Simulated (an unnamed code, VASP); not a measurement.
## TiNCl: VASP beside the unnamed code

One calculation is typed for both programs; each brings its own data sets and cutoff. How far apart do they land? The cell comes out of the VASP series on this material, whose earlier steps may have relaxed, scaled or displaced it; both programs get it as it stands.

Program: the unnamed code. Level of theory: plane waves, with VASP 6.6.1 beside it; relaxation of cell and atoms at PBEsol with D3(BJ). Results are calculated unless marked as measured.

## (1) The structure

The structure is orthorhombic, space group Pmmn (No. 59). Conventional cell: a = 3.212 Å, b = 3.910 Å, c = 7.438 Å, α = 90.00°, β = 90.00°, γ = 90.00°. Nearest to Ti lie 4 N at 1.98 to 1.99 Å and 2 Cl at 2.42 Å. Nearest to Cl lie 2 Ti at 2.42 Å. N has 4 Ti at 1.98 to 1.99 Å nearest. Farther neighbours and most contacts between anions are not listed.

## (2) the unnamed code: relaxation of cell and atoms, PBEsol with D3(BJ)

The unnamed code runs on its default PAW (the set named soft_2) files.

The relaxed volume is the usual yardstick between codes: its relative difference is about their pressure difference at one cell divided by the bulk modulus.

input.yaml

```yaml
crystal:
  lattice:
    - [3.211740541, 0.0, 0.0]
    - [0.0, 3.9099454644, 0.0]
    - [0.0, 0.0, 7.4378884762]
  atoms:
    - { symbol: Ti, position: [0.5, 0.0, 0.8978898949] }
    - { symbol: Ti, position: [0.0, 0.5, 0.1021101051] }
    - { symbol: Cl, position: [0.0, 0.0, 0.6547149658] }
    - { symbol: Cl, position: [0.5, 0.5, 0.3452850342] }
    - { symbol: "N", position: [0.0, 0.0, 0.0536044624] }
    - { symbol: "N", position: [0.5, 0.5, 0.9463955376] }
hamiltonian:
  xc: pbesol
  pseudopotentials: { kind: paw }
  dispersion: d3bj
kpoints:
  mp_grid: { grid: [6, 6, 4] }
scf:
  occupations: { method: gaussian, width: 0.03 }
relax:
  f_tol: 0.01
  max_steps: 60
  cell: { stress_tol: 0.05 }
output:
  forces: true
  stress: true
```

The run is started by

```bash
> dft run input.yaml --threads 4 --pin off --max-ram 9216MiB --backend cpu --events-out ev --progress --plain --runs-dir out
```

Numbers of over 12 decimals in the logs are rounded to 6 here.

Output:

```text
Engine: dft, aarch64-unknown-linux-gnu
Pseudopotentials: kind: paw
Pseudopotential: Ti, paw, valence charge 12, recommended cutoff 420 eV (normal), Ti.paw
Pseudopotential: Cl, paw, valence charge 7, recommended cutoff 420 eV (normal), Cl.paw
Pseudopotential: N, paw, valence charge 5, recommended cutoff 420 eV (normal), N.paw
Functional definition: PBEsol
  exchange = pbesol_x
  correlation = pbesol_c
Crystal: 6 atoms, lattice volume = 93.403 Å³
Basis set: ecut = 420 eV, 1859 PW (Γ), exchange–correlation on 48×54×100 points (8 copies of the dense FFT grid, shifted against one another)
Bands: 30, of which v1, the nominal top of the filled ones, is band 24 counted from 1 (23 counted from 0)
Symmetry: 8 space group operations
Space group: Pmmn (ITA 59), of the structure as read, at distance tolerance 4.5e-5 Å
k-points: 48 of 144
Non-local potential: Ti, projectors of the file, l = 0: 3, l = 1: 2, l = 2: 3, l = 3: 1
Non-local potential: Cl, projectors of the file, l = 0: 2, l = 1: 2, l = 2: 2
Non-local potential: N, projectors of the file, l = 0: 2, l = 1: 2, l = 2: 1
PAW form: soft (Blöchl's): semilocal exchange-correlation on the pseudo side does not see the compensation charge
PAW frozen core: Ti, regenerated for the run's functional, and the local potential with it (the file was generated under x = pbe(κ = 0.804, μ = 0.219515), c = pbe(β = 0.066725))
PAW frozen core: Cl, regenerated for the run's functional, and the local potential with it (the file was generated under x = pbe(κ = 0.804, μ = 0.219515), c = pbe(β = 0.066725))
PAW frozen core: N, regenerated for the run's functional, and the local potential with it (the file was generated under x = pbe(κ = 0.804, μ = 0.219515), c = pbe(β = 0.066725))
PAW one-centre angular grid: Ti, 590 points (default); XC on 64 Gauss nodes
PAW one-centre angular grid: Cl, 110 points (default); XC on 64 Gauss nodes
PAW one-centre angular grid: N, 110 points (default); XC on 64 Gauss nodes
Initial density: superposition of atomic densities (neutral atoms: chi_scale 0, normalization atom), corrected by the library's trained network
Initial wavefunctions: pseudopotential atomic-orbital guess
Functional: x = pbesol(κ = 0.804, μ = 0.123457), c = pbesol(β = 0.046)
SCF iter   1: F=—  HF=-7837.594258 eV  |F-HF|=—  |Δ(HF+E_count)|=         —  Δρ=7.83e-3  dr2=6.62e-2  ethr=1.77e-3  ⟨swp⟩=6.2  Hψ=6282  notcnv=0
preconditioner: auto → Resta (q_TF=auto, 2.442 Å⁻¹)  ε∞=8.1  [insulator: Δε(μ)=0.462 eV  Ē_g=8.161 eV  σ=0.030 eV  W_gap=1.00  n_scr=20 (ndim 8)  ℏωp=21.7 eV  f_vac=0.064  D(μ)=0.00/eV (n_scr^D=0)  ε∞_Penn≈8.1]
SCF iter   2: F=—  HF=-7837.581769 eV  |F-HF|=—  |Δ(HF+E_count)|=   1.25e-2  Δρ=3.83e-3  dr2=1.45e-2  ethr=1.38e-4  ⟨swp⟩=2.2  Hψ=2589  notcnv=0  defer=80
SCF iter   3: F=—  HF=-7837.579571 eV  |F-HF|=—  |Δ(HF+E_count)|=   2.20e-3  Δρ=2.14e-3  dr2=4.87e-3  ethr=3.02e-5  ⟨swp⟩=2.4  Hψ=2311  notcnv=0  defer=80
SCF iter   4: F=—  HF=-7837.578926 eV  |F-HF|=—  |Δ(HF+E_count)|=   6.45e-4  Δρ=5.42e-4  dr2=2.58e-4  ethr=1.01e-5  ⟨swp⟩=2.0  Hψ=2008  notcnv=0  defer=80
SCF iter   5: F=—  HF=-7837.578998 eV  |F-HF|=—  |Δ(HF+E_count)|=   7.16e-5  Δρ=1.12e-4  dr2=1.56e-5  ethr=5.38e-7  ⟨swp⟩=2.0  Hψ=1982  notcnv=0  defer=80
SCF iter   6: F=—  HF=-7837.579015 eV  |F-HF|=—  |Δ(HF+E_count)|=   1.77e-5  Δρ=4.85e-5  dr2=2.84e-6  ethr=3.26e-8  ⟨swp⟩=2.0  Hψ=2095  notcnv=0  defer=80
SCF iter   7: F=—  HF=-7837.579017 eV  |F-HF|=—  |Δ(HF+E_count)|=   1.68e-6  Δρ=1.45e-5  dr2=3.85e-7  ethr=5.91e-9  ⟨swp⟩=2.0  Hψ=1981  notcnv=0  defer=80
SCF iter   8: F=-7837.579017 eV  HF=-7837.579017 eV  |F-HF|=6.99e-9  |Δ(HF+E_count)|=   1.62e-7  Δρ=4.43e-6  dr2=2.10e-8  ethr=2.08e-10  ⟨swp⟩=4.6  Hψ=4802  notcnv=0
SCF 1 converged in 8 iterations: F = -7837.579017 eV  dr2 = 2.10e-8
  greatest PAW one-centre occupation: 0.999 electrons in one spin orbital (limit 2), on the Ti atom at site 1 (counted from 0), in its partial waves of l = 0
relax step   1: F+E_penalty+E_count = -7837.57901708 eV  Δ(F+E_penalty+E_count) = +0.000e0 eV  max|allowed force component| = 3.913e-2 eV/Å  Δτ_max = 0.0000 Å  P = -0.141 GPa  Ω = 93.403 Å³  (8 SCF iters, dr2 threshold 1.00e-7 eV, accepted)
[...]
relax step   2: F+E_penalty+E_count = -7837.57887329 eV  Δ(F+E_penalty+E_count) = +1.438e-4 eV  max|allowed force component| = 1.471e-2 eV/Å  Δτ_max = 0.0070 Å  P = -0.049 GPa  Ω = 93.588 Å³  energy of the carried Pulay correction = -2.375e-4 eV  (6 SCF iters, dr2 threshold 1.23e-7 eV, accepted)
[...]
relax step   3: F+E_penalty+E_count = -7837.57904828 eV  Δ(F+E_penalty+E_count) = -1.750e-4 eV  max|allowed force component| = 7.077e-3 eV/Å  Δτ_max = 0.0026 Å  P = -0.000 GPa  Ω = 93.487 Å³  energy of the carried Pulay correction = -1.084e-4 eV  (6 SCF iters, dr2 threshold 2.05e-8 eV, accepted)
[...]
relax step   4: F+E_penalty+E_count = -7837.57914353 eV  Δ(F+E_penalty+E_count) = -9.526e-5 eV  max|allowed force component| = 7.074e-3 eV/Å  Δτ_max = 0.0000 Å  P = +0.002 GPa  Ω = 93.487 Å³  stress off target by 1.71e-2 GPa  SCF on the basis re-selected at this cell (its energy is not comparable with the rows above)  (6 SCF iters)
basis re-selected at this cell: Δ(F+E_penalty+E_count) = -9.526e-5 eV, ΔP = +0.002 GPa vs the last step (what re-selecting the basis moved, of the pressure what is left beyond the Pulay correction that the steps carried, after the strain that the cell walked since its last selection, with what the two solves' SCF thresholds leave and, on support functions, any second-order correction that the steps lacked; it is no m [...]
SCF converged after 6 iterations
Free energy (F): -7837.579144 eV
Harris-Foulkes:  -7837.579144 eV  (|F-HF|=2.09e-11)
Internal energy: -7837.579144 eV  (E = F + TS)
E sigma→0 (E₀):  -7837.579144 eV
Fermi energy:    7.712849 eV
--- Per-component energies (eV) ---
  E_band       = -462.994876
  E_kinetic    = 1131.198338
  E_local      = -4547.619145  (includes V_loc(G=0)·N_el)
  E_nonlocal   = 160.990935
  E_hartree    = 1901.296305
  E_xc         = -527.444220
  E_vxc        = -641.840828  (∫ρ·V_xc dr)
  E_paw        = -3569.880078  (= ΣΔE_a)
  E_vpaw       = -368.317461  (= ΣTr[D̂ρ^β])
  E_aug_tail   = 0.000670  (compensation charges beyond the density's cutoff)
  E_ewald      = -2385.149069
  E_disp       = -1.464713  (pairwise vdW)
  E_core_change = 0.491830  (= ΣΔE_core)
  E_smearing   = -0.000000  (= −TS)
  E_closure    = -0.000000  (closes the sum)
  Σ components = -7837.579144   (vs F -7837.579144, Δ=0.00e0)
--- Forces (eV/Å), atoms counted from 1 ---
  atom   1  Ti    -0.00000000    -0.00000000     0.00112966
  atom   2  Ti     0.00000000     0.00000000    -0.00112966
  atom   3  Cl    -0.00000000     0.00000000    -0.00291773
  atom   4  Cl     0.00000000     0.00000000     0.00291773
  atom   5  N      0.00000000     0.00000000    -0.00707385
  atom   6  N     -0.00000000    -0.00000000     0.00707385
  max |Σ_I F_I| component: 0.00e0 eV/Å
--- Stress (GPa, compression-positive) ---
        0.000800      -0.000000      -0.000000
       -0.000000      -0.012083       0.000000
       -0.000000       0.000000       0.017127
  P = ⅓ Tr σ = 0.0019 GPa (0.019 kbar)
--- Relaxed structure (3 steps of the walk, 3 accepted, 1 SCFs on fresh bases) ---
  F+E_penalty+E_count = -7837.57914353 eV   max|allowed force component| = 7.074e-3 eV/Å   (the final SCF, on the basis selected at the relaxed cell)
  cell:  # Å, volume = 93.4875 Å³
    - [3.211519, 0, -2.5191643383152162e-19]
    - [0, 3.907960, 0]
    - [-5.833990374507261e-19, 0, 7.448912]
  atoms:
    - { symbol: Ti, position: [0.500000, 0, 0.898194] }
    - { symbol: Ti, position: [0, 0.5, 0.101806] }
    - { symbol: Cl, position: [0, 0, 0.655313] }
    - { symbol: Cl, position: [0.500000, 0.5, 0.344687] }
    - { symbol: N, position: [0, 0, 0.053409] }
    - { symbol: N, position: [0.500000, 0.5, 0.946591] }
```

Wall time 14 s (4 threads of Arm Neoverse N1, shared host); peak memory 0.47 GiB.

## (3) VASP: relaxation of cell and atoms, PBEsol with D3(BJ)

The same cell, functional, mesh and smearing now go to VASP, with its own data sets and cutoff.

Lines of VASP's logs that name or quote its potential files are left out.

INCAR

```
SYSTEM = TiNCl
PREC = Accurate
ENCUT = 520
EDIFF = 1E-06
NELM = 100
ISMEAR = 0
SIGMA = 0.03
LREAL = .FALSE.
ALGO = Normal
GGA = PS
IVDW = 12
NBANDS = 30
LORBIT = 11
LWAVE = .FALSE.
LCHARG = .FALSE.
KPAR = 4
IBRION = 2
NSW = 50
ISIF = 3
EDIFFG = -0.004
```

POSCAR

```
TiNCl
1.0
    3.2117405410      0.0000000000      0.0000000000
    0.0000000000      3.9099454644      0.0000000000
    0.0000000000      0.0000000000      7.4378884762
Ti Cl N
2 2 2
Direct
    0.5000000000      0.0000000000      0.8978898949
    0.0000000000      0.5000000000      0.1021101051
    0.0000000000      0.0000000000      0.6547149658
    0.5000000000      0.5000000000      0.3452850342
    0.0000000000      0.0000000000      0.0536044624
    0.5000000000      0.5000000000      0.9463955376
```

KPOINTS

```
Automatic mesh
0
Gamma
6 6 4
0 0 0
```

The projector-augmented-wave data sets are Ti_sv, Cl and N (PBE family, release 64).

The run is started by

```bash
> mpirun -np 4 vasp_std
```

Output:

```text
[banner, memory and clock lines left out]
running    4 mpi-ranks, on    1 nodes
 distrk:  each k-point on    1 cores,    4 groups
 distr:  one band on    1 cores,    1 groups

 POSCAR found type information on POSCAR TiClN
 POSCAR found :  3 types and       6 ions
|                                                                             |
|               ----> ADVICE to this user running VASP <----                  |
|                                                                             |
|     You enforced a specific xc type in the INCAR file but a different       |
|     [... a line on the potential file left out ...]
|     I HOPE YOU KNOW WHAT YOU ARE DOING!                                     |
|                                                                             |

 LDA part: xc-table for (Slater+PW92), standard interpolation
 POSCAR, INCAR and KPOINTS ok, starting setup
 FFT: planning ... GRIDC
 FFT: planning ... GRID_SOFT
 FFT: planning ... GRID
 WAVECAR not read
 entering main loop
       N       E                     dE             d eps       ncg     rms          rms(c)
DAV:   1     0.598598362565E+03    0.59860E+03   -0.23536E+04  2880   0.172E+03
DAV:   2     0.400820011383E+02   -0.55852E+03   -0.53635E+03  3026   0.506E+02
DAV:   3    -0.541669712601E+02   -0.94249E+02   -0.90839E+02  4872   0.177E+02
DAV:   4    -0.607808278972E+02   -0.66139E+01   -0.66003E+01  4204   0.457E+01
DAV:   5    -0.611407278764E+02   -0.35990E+00   -0.35983E+00  4044   0.929E+00    0.296E+01
DAV:   6    -0.488710605716E+02    0.12270E+02   -0.97462E+01  3716   0.783E+01    0.126E+01
DAV:   7    -0.479337726742E+02    0.93729E+00   -0.20597E+01  3748   0.354E+01    0.881E+00
DAV:   8    -0.476520444184E+02    0.28173E+00   -0.35963E+00  3700   0.167E+01    0.297E+00
DAV:   9    -0.475996373142E+02    0.52407E-01   -0.36537E-01  4308   0.482E+00    0.150E+00
DAV:  10    -0.475903778488E+02    0.92595E-02   -0.18194E-01  3680   0.371E+00    0.674E-01
DAV:  11    -0.475871908485E+02    0.31870E-02   -0.22157E-02  3672   0.121E+00    0.128E-01
DAV:  12    -0.475871699251E+02    0.20923E-04   -0.12783E-03  4194   0.293E-01    0.686E-02
DAV:  13    -0.475872161204E+02   -0.46195E-04   -0.28316E-04  3858   0.135E-01    0.256E-02
DAV:  14    -0.475872145349E+02    0.15855E-05   -0.20931E-05  4142   0.383E-02    0.103E-02
DAV:  15    -0.475872162438E+02   -0.17089E-05   -0.76677E-06  3286   0.198E-02    0.270E-03
DAV:  16    -0.475872166629E+02   -0.41905E-06   -0.67358E-07  1446   0.749E-03
   1 F= -.49052842E+02 E0= -.49052842E+02  d E =-.490528E+02
 curvature:   0.00 expect dE= 0.000E+00 dE for cont linesearch  0.000E+00
 trial: gam= 0.00000 g(F)=  0.509E-06 g(S)=  0.160E-05 ort = 0.000E+00 (trialstep = 0.100E+01)
 search vector abs. value=  0.211E-05
 reached required accuracy - stopping structural energy minimisation
```

Parts of OUTCAR (step 3):

```text
ion  position               nearest neighbor table
   1  0.500  0.000  0.898-   5 1.98   5 1.98   6 1.99   6 1.99   3 2.42   3 2.42
   2  0.000  0.500  0.102-   6 1.98   6 1.98   5 1.99   5 1.99   4 2.42   4 2.42
   3  0.000  0.000  0.655-   1 2.42   1 2.42
   4  0.500  0.500  0.345-   2 2.42   2 2.42
   5  0.000  0.000  0.054-   1 1.98   1 1.98   2 1.99   2 1.99
   6  0.500  0.500  0.946-   2 1.98   2 1.98   1 1.99   1 1.99

  LATTYP: Found a simple orthorhombic cell.
 ALAT       =     3.2117405410
 B/A-ratio  =     1.2173914469
 C/A-ratio  =     2.3158435064

 Subroutine GETGRP returns: Found  8 space group operations
 (whereof  4 operations were pure point group operations)

The static configuration has the point symmetry C_2v.
 The point group associated with its full space group is D_2h.

 Found     48 irreducible k-points:

   k-points           NKPTS =     48   k-points in BZ     NKDIM =     48   number of bands    NBANDS=     30

   dimension x,y,z NGX =    24 NGY =   30 NGZ =   56
   dimension x,y,z NGXF=    48 NGYF=   60 NGZF=  112

   ENCUT  =  520.0 eV  38.22 Ry    6.18 a.u.   5.97  7.27 13.83*2*pi/ulx,y,z

   NELECT =      48.0000    total number of electrons

 k-points in reciprocal lattice and weights: Automatic mesh
   0.00000000  0.00000000  0.00000000       0.007
   0.16666667  0.00000000  0.00000000       0.014
   0.33333333  0.00000000  0.00000000       0.014
   0.50000000  0.00000000  0.00000000       0.007
   0.00000000  0.16666667  0.00000000       0.014
   0.16666667  0.16666667  0.00000000       0.028
   0.33333333  0.16666667  0.00000000       0.028
   0.50000000  0.16666667  0.00000000       0.014
   0.00000000  0.33333333  0.00000000       0.014
[...]
0.33333333  0.50000000  0.50000000       0.014
   0.50000000  0.50000000  0.50000000       0.007

 average (electrostatic) potential at core
       1 -76.5686       2 -76.5686       3 -90.7958       4 -90.7958       5 -63.4235
       6 -63.4235

 E-fermi :   4.6843

 k-point     1 :       0.0000    0.0000    0.0000
  band No.  band energies     occupation
    ...
     20       2.2085      2.00000
     21       2.4926      2.00000
     22       2.7714      2.00000
     23       3.6811      2.00000
     24       4.5026      2.00000
     25       5.0136      0.00000
     26       6.2578      0.00000
     27       6.6400      0.00000
     28       6.7291      0.00000
     29       6.8658      0.00000
    ...

 k-point     2 :       0.1667    0.0000    0.0000
  band No.  band energies     occupation
    ...
     20       1.8864      2.00000
     21       2.2034      2.00000
     22       2.7888      2.00000
     23       3.0098      2.00000
     24       3.4996      2.00000
     25       5.8681      0.00000
     26       6.5584      0.00000
     27       6.5954      0.00000
     28       6.8394      0.00000
     29       6.8550      0.00000
    ...

 k-point     3 :       0.3333    0.0000    0.0000
  band No.  band energies     occupation
    ...
     20       1.8542      2.00000
     21       2.2093      2.00000
     22       2.9140      2.00000
     23       2.9166      2.00000
     24       2.9923      2.00000
     25       6.3740      0.00000
     26       6.6129      0.00000
     27       6.6408      0.00000
     28       6.6903      0.00000
     29       6.8708      0.00000
    ...

 Edisp (eV)   -1.46563

  Total       0.00636     0.00689    -0.01055     0.00000     0.00000     0.00000
  in kB       0.10910     0.11819    -0.18105     0.00000     0.00000     0.00000
  external pressure =        0.02 kB  Pullay stress =        0.00 kB

  energy-cutoff  :      520.00
  volume of cell :       93.40
      direct lattice vectors                 reciprocal lattice vectors
     3.211740541  0.000000000  0.000000000     0.311357654  0.000000000  0.000000000
     0.000000000  3.909945464  0.000000000     0.000000000  0.255758043  0.000000000
     0.000000000  0.000000000  7.437888476     0.000000000  0.000000000  0.134446759

 POSITION                                       TOTAL-FORCE (eV/Angst)
 -----------------------------------------------------------------------------------
      1.60587      0.00000      6.67840         0.000000      0.000000     -0.001315
      0.00000      1.95497      0.75948         0.000000      0.000000      0.001315
      0.00000      0.00000      4.86970         0.000000      0.000000      0.001858
      1.60587      1.95497      2.56819         0.000000      0.000000     -0.001858
      0.00000      0.00000      0.39870         0.000000      0.000000      0.000312
      1.60587      1.95497      7.03918         0.000000      0.000000     -0.000312
 -----------------------------------------------------------------------------------
    total drift:                                0.000000      0.000000      0.000000

  FREE ENERGIE OF THE ION-ELECTRON SYSTEM (eV)
  ---------------------------------------------------
  free  energy   TOTEN  =       -49.0528418920 eV

  energy  without entropy=      -49.0528418920  energy(sigma->0) =      -49.05284189

 reached required accuracy - stopping structural energy minimisation

 total charge
# of ion       s       p       d       tot
------------------------------------------
    1        2.217   6.272   1.898  10.387
    2        2.217   6.272   1.898  10.387
    3        1.596   3.508   0.000   5.105
    4        1.596   3.508   0.000   5.105
    5        1.271   2.485   0.000   3.757
    6        1.271   2.485   0.000   3.757
--------------------------------------------------
tot         10.170  24.530   3.796  38.496

[... 3 further parts left out ...]
```

CONTCAR:

```
TiNCl
   1.00000000000000
     3.2117405410000002    0.0000000000000000    0.0000000000000000
     0.0000000000000000    3.9099454643999998    0.0000000000000000
     0.0000000000000000    0.0000000000000000    7.4378884762000004
  Ti              Cl              N
     2     2     2
Direct
     0.5000000000000000    0.0000000000000000    0.8978898948999969
     0.0000000000000000    0.5000000000000000    0.1021101051000031
     0.0000000000000000    0.0000000000000000    0.6547149657999967
     0.5000000000000000    0.5000000000000000    0.3452850342000033
     0.0000000000000000    0.0000000000000000    0.0536044624000027
     0.5000000000000000    0.5000000000000000    0.9463955375999973
```

The run keeps the 8 symmetry operations of its start, so it cannot find a distortion of lower symmetry.

## (4) Side by side

Known differences besides the PAW data sets themselves: both relaxations stop at a tolerance, which leaves soft axes loose, and VASP keeps its plane-wave basis; the cutoff is 420 eV in the unnamed code and 520 eV in VASP; the unnamed code makes its cores anew for this functional, VASP keeps those of its PBE data sets; VASP leaves aspherical gradient terms in its spheres out (LASPH is not set), the unnamed code keeps them; the unnamed code adds a Pulay correction to the stress that steers its cell, VASP none. Total energies have different zeros and are not compared.

The two programs side by side:

| quantity | unnamed code | VASP | difference |
| --- | --- | --- | --- |
| volume (Å³) | 93.49 | 93.40 | +0.09 % |
| edge a after relaxation, in the typed setting (Å) | 3.212 | 3.212 | -0.01 % |
| edge b after relaxation, in the typed setting (Å) | 3.908 | 3.910 | -0.05 % |
| edge c after relaxation, in the typed setting (Å) | 7.449 | 7.438 | +0.15 % |

The walks stopped with 0.00 GPa left in the unnamed code and 0.00 GPa in VASP; each walk ends within a tolerance, so the volume difference is uncertain by about these residues over the bulk modulus, most in soft cells.

## (5) Results

```yaml
difference_in_edge_c_after_relaxation_in_the_typed_setting_relaxation_of_cell_and_atoms_pbesol_with_d3_bj: 0.15 %
```

The difference in edge c after relaxation, in the typed setting is 0.15 % (relaxation of cell and atoms, PBEsol with D3(BJ)), within the 1.2 % picked in this series as the mark of a large difference, as far as the stopping tolerances let one tell. How closely two codes agree says nothing of how well the functional describes the real material.

[Lines on the potential files, build, host, timing and source positions are cut from VASP's logs without a mark.]

[Logs are printed without paths, hosts, clocks, repeated set-up lines and the standing remarks that a program may print on its own settings, such as how far it seeks lower states.]

[Hosts, paths, dates, database ids (printed as entryN), source tags and the programs' standing remarks are cut or masked in the printed files.]
